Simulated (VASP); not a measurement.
# La3In (mix) (Pm-3m) in VASP: further runs

The runs below take La3In (mix) through single point, relaxation of cell and atoms, with PBEsol.

Everything below comes from runs of VASP 6.6.1. Logs are shortened: lines on timing, memory, paths and dates and some standing lists are left out, and cuts for length are marked.

## 1. The cell of the first run

The structure is cubic, space group Pm-3m (No. 221). The conventional cell has a = 4.967 Å, b = 4.967 Å, c = 4.967 Å, α = 90.00°, β = 90.00°, γ = 90.00°. Within 4.6 Å of La (site symmetry 4/mmm) lie 8 La at 3.51 Å and 4 In at 3.51 Å. Within 4.6 Å of In (site symmetry m-3m) lie 12 La at 3.51 Å.

## 2. Single point, PBEsol

File INCAR:

```
PREC = Accurate
ENCUT = 520
EDIFF = 1E-7
ISMEAR = 0
SIGMA = 0.1
LREAL = False
LASPH = True
NELM = 100
ALGO = Normal
ISIF = 2
LWAVE = False
LCHARG = False
GGA = PS
NBANDS = 31
```

File KPOINTS:

```
Automatic mesh
0
Gamma
  8 8 8
```

File POSCAR:

```
La3In
1.0
    4.9671376393      0.0000000000      0.0000000000
    0.0000000000      4.9671376393      0.0000000000
    0.0000000000      0.0000000000      4.9671376393
La In
3 1
Direct
    0.0000000000      0.5000000000      0.5000000000
    0.5000000000      0.0000000000      0.5000000000
    0.5000000000      0.5000000000      0.0000000000
    0.0000000000      0.0000000000      0.0000000000
```

Potentials or basis: VASP PAW PBE potentials, release 64 (La, In_d).

Run with:

```sh
$ cat potpaw_PBE.64/La/POTCAR potpaw_PBE.64/In_d/POTCAR > POTCAR
$ mpirun -np 1 vasp_std > vasp.out
```

OUTCAR:

```text
PREC = Accurate
   ENCUT = 520
   EDIFF = 1E-7
   ISMEAR = 0
   LREAL = False
   LASPH = True
   NELM = 100
   ISIF = 2
   GGA = PS

 ion  position               nearest neighbor table
   1  0.000  0.500  0.500-   2 3.51   3 3.51   4 3.51   3 3.51   4 3.51   2 3.51   4 3.51   4 3.51
                             2 3.51   3 3.51   3 3.51   2 3.51
   2  0.500  0.000  0.500-   1 3.51   3 3.51   4 3.51   3 3.51   4 3.51   1 3.51   3 3.51   3 3.51
                             1 3.51   4 3.51   4 3.51   1 3.51
   3  0.500  0.500  0.000-   1 3.51   2 3.51   4 3.51   1 3.51   2 3.51   2 3.51   4 3.51   2 3.51
                             1 3.51   4 3.51   1 3.51   4 3.51
   4  0.000  0.000  0.000-   1 3.51   2 3.51   3 3.51   1 3.51   2 3.51   1 3.51   3 3.51   1 3.51
                             2 3.51   3 3.51   2 3.51   3 3.51

  LATTYP: Found a simple cubic cell.
 ALAT       =     4.9671376393

  Lattice vectors:

 A1 = (   4.9671376393,   0.0000000000,   0.0000000000)
 A2 = (   0.0000000000,   4.9671376393,   0.0000000000)
 A3 = (   0.0000000000,   0.0000000000,   4.9671376393)

Analysis of symmetry for initial positions (statically):
=====================================================================
 Subroutine PRICEL returns:
 Original cell was already a primitive cell.

 Routine SETGRP: Setting up the symmetry group for a
 simple cubic supercell.

 Subroutine GETGRP returns: Found 48 space group operations
 (whereof 48 operations were pure point group operations)
 out of a pool of 48 trial point group operations.

The static configuration has the point symmetry O_h .

Analysis of symmetry for dynamics (positions and initial velocities):
=====================================================================
 Subroutine PRICEL returns:
 Original cell was already a primitive cell.

 Routine SETGRP: Setting up the symmetry group for a
 simple cubic supercell.

 Subroutine GETGRP returns: Found 48 space group operations
 (whereof 48 operations were pure point group operations)
 out of a pool of 48 trial point group operations.

The dynamic configuration has the point symmetry O_h .

 Subroutine INISYM returns: Found 48 space group operations
 (whereof 48 operations are pure point group operations),
 and found     1 'primitive' translations

----------------------------------------------------------------------------------------

                                     Primitive cell

  volume of cell :     122.5515

  direct lattice vectors                    reciprocal lattice vectors
     4.967137639  0.000000000  0.000000000     0.201323191  0.000000000  0.000000000
     0.000000000  4.967137639  0.000000000     0.000000000  0.201323191  0.000000000
     0.000000000  0.000000000  4.967137639     0.000000000  0.000000000  0.201323191

  length of vectors
     4.967137639  4.967137639  4.967137639     0.201323191  0.201323191  0.201323191

  position of ions in fractional coordinates (direct lattice)
     0.000000000  0.500000000  0.500000000
     0.500000000  0.000000000  0.500000000
     0.500000000  0.500000000  0.000000000
     0.000000000  0.000000000  0.000000000

  ion indices of the primitive-cell ions
   primitive index   ion index
                 1           1
                 2           2
                 3           3
                 4           4

----------------------------------------------------------------------------------------

 KPOINTS: Automatic mesh

Automatic generation of k-mesh.
 Grid dimensions read from file:
 generate k-points for:    8    8    8

 Generating k-lattice:

  Cartesian coordinates                     Fractional coordinates (reciprocal lattice)
     0.025165399  0.000000000  0.000000000     0.125000000  0.000000000  0.000000000
     0.000000000  0.025165399  0.000000000     0.000000000  0.125000000  0.000000000
     0.000000000  0.000000000  0.025165399     0.000000000  0.000000000  0.125000000

  Length of vectors
     0.025165399  0.025165399  0.025165399

  Shift w.r.t. Gamma in fractional coordinates (k-lattice)
     0.000000000  0.000000000  0.000000000

 Subroutine IBZKPT returns following result:
 ===========================================

 Found     35 irreducible k-points:

 Following reciprocal coordinates:
            Coordinates               Weight
  0.000000  0.000000  0.000000      1.000000
  0.125000  0.000000  0.000000      6.000000
  0.250000  0.000000  0.000000      6.000000
  0.375000  0.000000  0.000000      6.000000
  0.500000  0.000000  0.000000      3.000000
  0.125000  0.125000  0.000000     12.000000
[... 16 lines left out ...]
  0.375000  0.375000  0.125000     24.000000
  0.500000  0.375000  0.125000     24.000000
 [... further k-points ...]
   k-points           NKPTS =     35   k-points in BZ     NKDIM =     35   number of bands    NBANDS=     31
   number of dos      NEDOS =    301   number of ions     NIONS =      4
   total plane-waves  NPLWV =  64000
   dimension x,y,z NGX =    40 NGY =   40 NGZ =   40
   dimension x,y,z NGXF=    80 NGYF=   80 NGZF=   80
   ions per type =               3   1
   NGX,Y,Z   is equivalent  to a cutoff of  13.39, 13.39, 13.39 a.u.
   NGXF,Y,Z  is equivalent  to a cutoff of  26.78, 26.78, 26.78 a.u.
 SYSTEM =  unknown system
   PREC   = accura    normal or accurate (medium, high low for compatibility)
   ISTART =      0    job   : 0-new  1-cont  2-samecut
   ICHARG =      2    charge: 1-file 2-atom 10-const
   ISPIN  =      1    spin polarized calculation?
   LNONCOLLINEAR =      F non collinear calculations
   LSORBIT =      F    spin-orbit coupling
   LASPH  =      T    aspherical Exc in radial PAW
   ENCUT  =  520.0 eV  38.22 Ry    6.18 a.u.   9.24  9.24  9.24*2*pi/ulx,y,z
   NELM   =    100;   NELMIN=  2; NELMDL= -5     # of ELM steps
   EDIFF  = 0.1E-06   stopping-criterion for ELM
   LREAL  =      F    real-space projection
   EDIFFG = 0.1E-05   stopping-criterion for IOM
   NSW    =      0    number of steps for IOM
   IBRION =     -1    ionic relax: 0-MD 1-quasi-New 2-CG
   NFREE  =      0    steps in history (QN), initial steepest desc. (CG)
   ISIF   =      2    stress and relaxation
   ISYM   =      2    0-nonsym 1-usesym 2-fastsym
   POTIM  = 0.5000    time-step for ionic-motion
   TEBEG  =    0.0;   TEEND  =   0.0 temperature during run
   PSTRESS=    0.0 pullay stress
   NELECT =      46.0000    total number of electrons
   NUPDOWN=      -1.0000    fix difference up-down
   EMIN   =  10.00;   EMAX   =-10.00  energy-range for DOS
   EFERMI =   0.00;   METHOD = LEGACY
   ISMEAR =     0;   SIGMA  =   0.10  broadening in eV -4-tet -1-fermi 0-gaus
   EFERMI_NEDOS =   21; number of points for ismear=-14 and -15
   IALGO  =     38    algorithm
   IMIX   =      4    mixing-type and parameters
     AMIX     =   0.40;   BMIX     =  1.00
     AMIX_MAG =   1.60;   BMIX_MAG =  1.00
  volume/ion in A,a.u.               =      30.64       206.75
  Fermi-wavevector in a.u.,A,eV,Ry     =   1.180922  2.231619 18.974372  1.394577
  Thomas-Fermi vector in A             =   2.317205
   LORBIT       =      0    0 simple, 1 ext, 2 COOP (PROOUT), +10 PAW based schemes
   GGA     = PS    functional components
   LHFCALC =     F    Hartree Fock is set to
   AEXX    =    0.0000 exact exchange contribution
   IVDW    =     0    specifies the selected vdW correction
   LEPSILON=     F    determine dielectric tensor
   LRPA    =     F    only Hartree local field effects (RPA)
 non-spin polarized calculation
 Gauss-broadening in eV      SIGMA  =   0.10
  energy-cutoff  :      520.00
  volume of cell :      122.55
 maximum number of plane-waves:      3362
 NGX is ok and might be reduce to    40
   NGX = 19   NGY = 19   NGZ = 19

 number of electron      46.0000003 magnetization

 Free energy of the ion-electron system (eV)
  ---------------------------------------------------
  ext. energy  EPLUGINS =         0.00000000
  ---------------------------------------------------
  free energy    TOTEN  =       -20.33459592 eV

  energy without entropy =      -20.30270773  energy(sigma->0) =      -20.31865182

 E-fermi :   8.6896     XC(G=0): -10.3148

 val. band max:        8.6652169347   @ k =   0.5000   0.5000   0.1250
 cond. band min:       8.6940700765   @ k =   0.5000   0.3750   0.2500
 fundamental gap:      0.0288531419
 Fermi energy:         8.6895695994

 k-point     1 :       0.0000    0.0000    0.0000
  band No.  band energies     occupation
      1     -24.0630      2.00000
      2     -23.6585      2.00000
      3     -23.6585      2.00000
      4      -8.4005      2.00000
      5      -8.4005      2.00000
      6      -8.4005      2.00000
[... 23 lines left out ...]
     30      10.7210      0.00000
     31      10.7703      0.00000

 k-point     2 :       0.1250    0.0000    0.0000
  band No.  band energies     occupation
      1     -24.0498      2.00000
      2     -23.6726      2.00000
      3     -23.6582      2.00000
      4      -8.3711      2.00000
      5      -8.3711      2.00000
      6      -8.3559      2.00000
[... 23 lines left out ...]
     30      10.7249      0.00000
     31      10.7483      0.00000

 k-point     3 :       0.2500    0.0000    0.0000
  band No.  band energies     occupation
      1     -24.0129      2.00000
      2     -23.7115      2.00000
      3     -23.6575      2.00000
      4      -8.2913      2.00000
      5      -8.2913      2.00000
      6      -8.2244      2.00000
[... 23 lines left out ...]
     30      10.6980      0.00000
     31      10.7036      0.00000

 k-point     4 :       0.3750    0.0000    0.0000
  band No.  band energies     occupation
      1     -23.9624      2.00000
      2     -23.7639      2.00000
      3     -23.6568      2.00000
      4      -8.1914      2.00000
      5      -8.1914      2.00000
      6      -8.0158      2.00000
[... 635 lines left out ...]
     30      10.6576      0.00000
     31      10.6915      0.00000

 k-point    23 :       0.3750    0.3750    0.1250
  band No.  band energies     occupation
      1     -23.8727      2.00000
      2     -23.7736      2.00000
      3     -23.7344      2.00000
      4      -8.4761      2.00000
      5      -8.1885      2.00000
      6      -7.8562      2.00000
[... 23 lines left out ...]
     30      10.5867      0.00000
     31      10.6193      0.00000

 k-point    24 :       0.5000    0.3750    0.1250
  band No.  band energies     occupation
      1     -23.8420      2.00000
      2     -23.7933      2.00000
      3     -23.7450      2.00000
      4      -8.4729      2.00000
      5      -8.2575      2.00000
      6      -7.8641      2.00000
[... 23 lines left out ...]
     30      10.5591      0.00000
     31      10.6206      0.00000

 [... further k-points ...]

------------------------ aborting loop because EDIFF is reached ----------------------------------------

  FORCE on cell =-STRESS in cart. coord.  units (eV):
  Direction    XX          YY          ZZ          XY          YZ          ZX
  --------------------------------------------------------------------------------------
  -------------------------------------------------------------------------------------
  Total        0.0031046      0.0031046      0.0031046     -0.0000000     -0.0000000      0.0000000
  in kB        0.0405874      0.0405874      0.0405874     -0.0000000     -0.0000000      0.0000000
  external PRESSURE =       0.0405874 kB  Pullay stress =       0.0000000 kB

 VOLUME and BASIS-vectors are now :
 -----------------------------------------------------------------------------
  energy-cutoff  :      520.00
  volume of cell :      122.55
      direct lattice vectors                 reciprocal lattice vectors
     4.967137639  0.000000000  0.000000000     0.201323191  0.000000000  0.000000000
     0.000000000  4.967137639  0.000000000     0.000000000  0.201323191  0.000000000
     0.000000000  0.000000000  4.967137639     0.000000000  0.000000000  0.201323191

 POSITION                                       TOTAL-FORCE (eV/Angst)
 -----------------------------------------------------------------------------------
      0.00000      2.48357      2.48357         0.000000      0.000000      0.000000
      2.48357      0.00000      2.48357         0.000000      0.000000      0.000000
      2.48357      2.48357      0.00000         0.000000      0.000000      0.000000
      0.00000      0.00000      0.00000         0.000000      0.000000      0.000000
 -----------------------------------------------------------------------------------
    total drift:                                0.000000     -0.000000     -0.000000

  FREE ENERGIE OF THE ION-ELECTRON SYSTEM (eV)
  ---------------------------------------------------
  free  energy   TOTEN  =       -20.3345959174 eV

  energy  without entropy=      -20.3027077296  energy(sigma->0) =      -20.31865182
```

Wall time 2 min (1 thread of Intel Xeon 6975P-C (Granite Rapids), shared host); peak memory 0.32 GiB.

What came out:

* Free energy: -20.3346 eV
* Pressure: 0.0 GPa
* Band gap on the k mesh: zero (band 23 reaches 9.05 eV, above the bottom of band 24 at 7.72 eV)

Levels at points of the mesh, in eV from the Fermi level:
```
           k point  band 21  band 22  band 23  band 24  band 25  band 26
(0.00, 0.00, 0.00)    -0.99    -0.97    -0.97    -0.97     0.88     0.88
(0.50, 0.00, 0.00)    -0.78    -0.78    -0.66     0.63     1.08     1.22
(0.50, 0.50, 0.00)    -1.34    -0.08    -0.08     0.34     0.74     1.14
(0.50, 0.50, 0.50)    -1.13     0.36     0.36     0.36     1.37     1.42
```

Caveat: the PAW data sets were made with another functional, which shifts forces and pressure a little; spin-orbit coupling is left out, which moves the levels of the heavy elements.

[end of part 1 of 2]
